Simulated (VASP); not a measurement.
## BiIr2: pressure against volume, fitted and tested on a withheld row

System: BiIr2, 1 Bi and 2 Ir in the cell, space group Fm-3m. It takes the structure of COD entry 9009054, PIr2 (space group 225 there), with some of its atoms replaced by other elements, volume scaled by an estimate. From the study “BiIr2: structure and properties in VASP”.

Method: vdW-DF-cx; plane waves and PAW (Bi_d, Ir); invented cell (VASP 6.6.1). Settings shared by all rows: PAW datasets (Bi_d, Ir), PAW release PBE 64, 6×6×6 k-mesh, ENCUT 400 eV, ISMEAR 0, SIGMA 0.05 eV. Spin-orbit coupling is left out, and with elements this heavy it would split and shift bands near the Fermi level. The k-sampling is coarse for a metal, so the Fermi level, pressures and the shape of the cell carry errors. With an odd electron count and no spin the cell is a metal by construction. Modes at Γ alone can't show that the crystal is stable at other wave vectors. All values are for a static lattice at zero temperature.

Each row is one run; the cell is scaled evenly and the fractional positions agree within 0.0002.

Computed values, one withheld:

| volume (Å³/atom) | pressure (GPa) |
| --- | --- |
| 18.472 | ? |
| 18.865 | 8.36 |
| 19.258 | 3.94 |
| 19.651 | 0.04 |
| 20.044 | -3.40 |
| 20.437 | -6.44 |
| 20.83 | -9.11 |

Q: Fit the rows given and predict the pressure at volume = 18.472 Å³/atom.

**Law.** The bulk modulus is B = −dP/d ln V, and it changes with volume, so the pressure is fitted as a parabola in u = ln(V/19.651). In symbols, P = c0 + c1 u + c2 u², with pressure in GPa.

**Fit.** Least squares on 6 rows gives c0 = 0.049743, c1 = -184.185 and c2 = 466.884.

| volume (Å³/atom) | u | computed | fit | computed − fit |
| --- | --- | --- | --- | --- |
| 18.865 | -0.04082 | 8.36 | 8.346 | 0.014 |
| 19.258 | -0.020202 | 3.94 | 3.961 | -0.021 |
| 19.651 | 0 | 0.04 | 0.050 | -0.010 |
| 20.044 | 0.019802 | -3.40 | -3.414 | 0.014 |
| 20.437 | 0.039219 | -6.44 | -6.456 | 0.016 |
| 20.83 | 0.058266 | -9.11 | -9.097 | -0.013 |

At V = 19.651, where u = 0, the slope gives B = −dP/d ln V = 184 GPa. The fit crosses zero pressure at u = 2.7e-4, V = 19.66 Å³/atom.

**Prediction.** At volume = 18.472 Å³/atom, u = -0.061872, so the law predicts 13.233 GPa. The computed value is 13.35 GPa, 0.117 above the prediction (0.9 % of it). The row lies beyond the fitted rows, so this is an extrapolation. The miss is 7.8 times the rms residual of the fit, 0.015.

Wall times in the study that this comes from, which may hold more runs than are used here (VASP, SCF, vdW-DF-cx, BiIr2, 3 atoms, k-mesh 6×6×6, cutoff 400 eV): 6 runs, 25 to 31 s each, on 1 MPI rank of AMD EPYC 9R14 (Zen 4), shared host.

[Hosts, paths, dates, database ids (printed as entryN), source tags and the programs' standing remarks are cut or masked in the printed files.]

[A measured line is paired with the nearest computed mode of its activity, which favours agreement.]

[In band tables of VASP the shares of atoms and orbitals are scaled to a sum of 1 inside the atoms' spheres.]
